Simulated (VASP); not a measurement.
# AgTe4Au: pressure against volume scale, fitted and tested on a withheld row

System: AgTe4Au, 2 Ag, 8 Te and 2 Au in the cell, space group P2/c. From the study “AgTe4Au: structure and properties in VASP”.

Method: PBEsol; plane waves and PAW (Ag, Te, Au) (VASP 6.6.1). Settings shared by all rows: PAW datasets (Ag, Te, Au), PAW release PBE 64, 3×5×3 k-mesh, ENCUT 400 eV, ISMEAR 0, SIGMA 0.05 eV. Spin-orbit coupling is left out, and with elements this heavy it would split and shift bands near the Fermi level. The k-sampling is coarse for a metal, so the Fermi level, pressures and the shape of the cell carry errors. Modes at Γ alone can't show that the crystal is stable at other wave vectors. No search among competing phases was made, and a listed structure need not be the one stable at ambient conditions. All values are for a static lattice at zero temperature.

The table, with one value held back:

| volume scale | pressure (GPa) |
| --- | --- |
| 0.94 | 5.343 |
| 0.96 | 3.354 |
| 0.98 | 1.594 |
| 1 | 0.034 |
| 1.02 | -1.342 |
| 1.04 | -2.564 |
| 1.06 | ? |

**Question.** Choose a law, fit it, and give the withheld pressure (volume scale = 1.06).

**Law.** The bulk modulus is B = −dP/d ln V, and it changes with volume, so the pressure is fitted as a parabola in u = ln(V/1). In symbols, P = c0 + c1 u + c2 u², with pressure in GPa.

**Fit.** Least squares on 6 rows gives c0 = 0.030058, c1 = -73.6502 and c2 = 195.839.

| volume scale | u | computed | fit | computed − fit |
| --- | --- | --- | --- | --- |
| 0.94 | -0.061875 | 5.343 | 5.3370 | 0.0060 |
| 0.96 | -0.040822 | 3.354 | 3.3630 | -0.0090 |
| 0.98 | -0.020203 | 1.594 | 1.5979 | -0.0039 |
| 1 | 0 | 0.034 | 0.0301 | 0.0039 |
| 1.02 | 0.019803 | -1.342 | -1.3516 | 0.0096 |
| 1.04 | 0.039221 | -2.564 | -2.5573 | -0.0067 |

At V = 1, where u = 0, the slope gives B = −dP/d ln V = 73.7 GPa. The fit crosses zero pressure at u = 4.1e-4, V = 1.

Shape and fractional positions are held, so this modulus can lie above that of a cell free to relax.

**Prediction.** At volume scale = 1.06, u = 0.058269, so the law predicts -3.5965 GPa. The computed value is -3.645 GPa, 0.0485 below the prediction (1.3 % of it). The row lies beyond the fitted rows, so this is an extrapolation. The miss is 7 times the rms residual of the fit, 0.0069.

Wall times in the study that this comes from, which may hold more runs than are used here (VASP, SCF, PBEsol, AgTe4Au, 12 atoms, k-mesh 3×5×3, cutoff 400 eV): 7 runs, 23 to 29 s each, on 8 MPI ranks of Intel Xeon 6975P-C (Granite Rapids), shared host.

[Hosts, paths, dates, database ids (printed as entryN), source tags and the programs' standing remarks are cut or masked in the printed files.]

[A measured line is paired with the nearest computed mode of its activity, which favours agreement.]

[In band tables of VASP the shares of atoms and orbitals are scaled to a sum of 1 inside the atoms' spheres.]
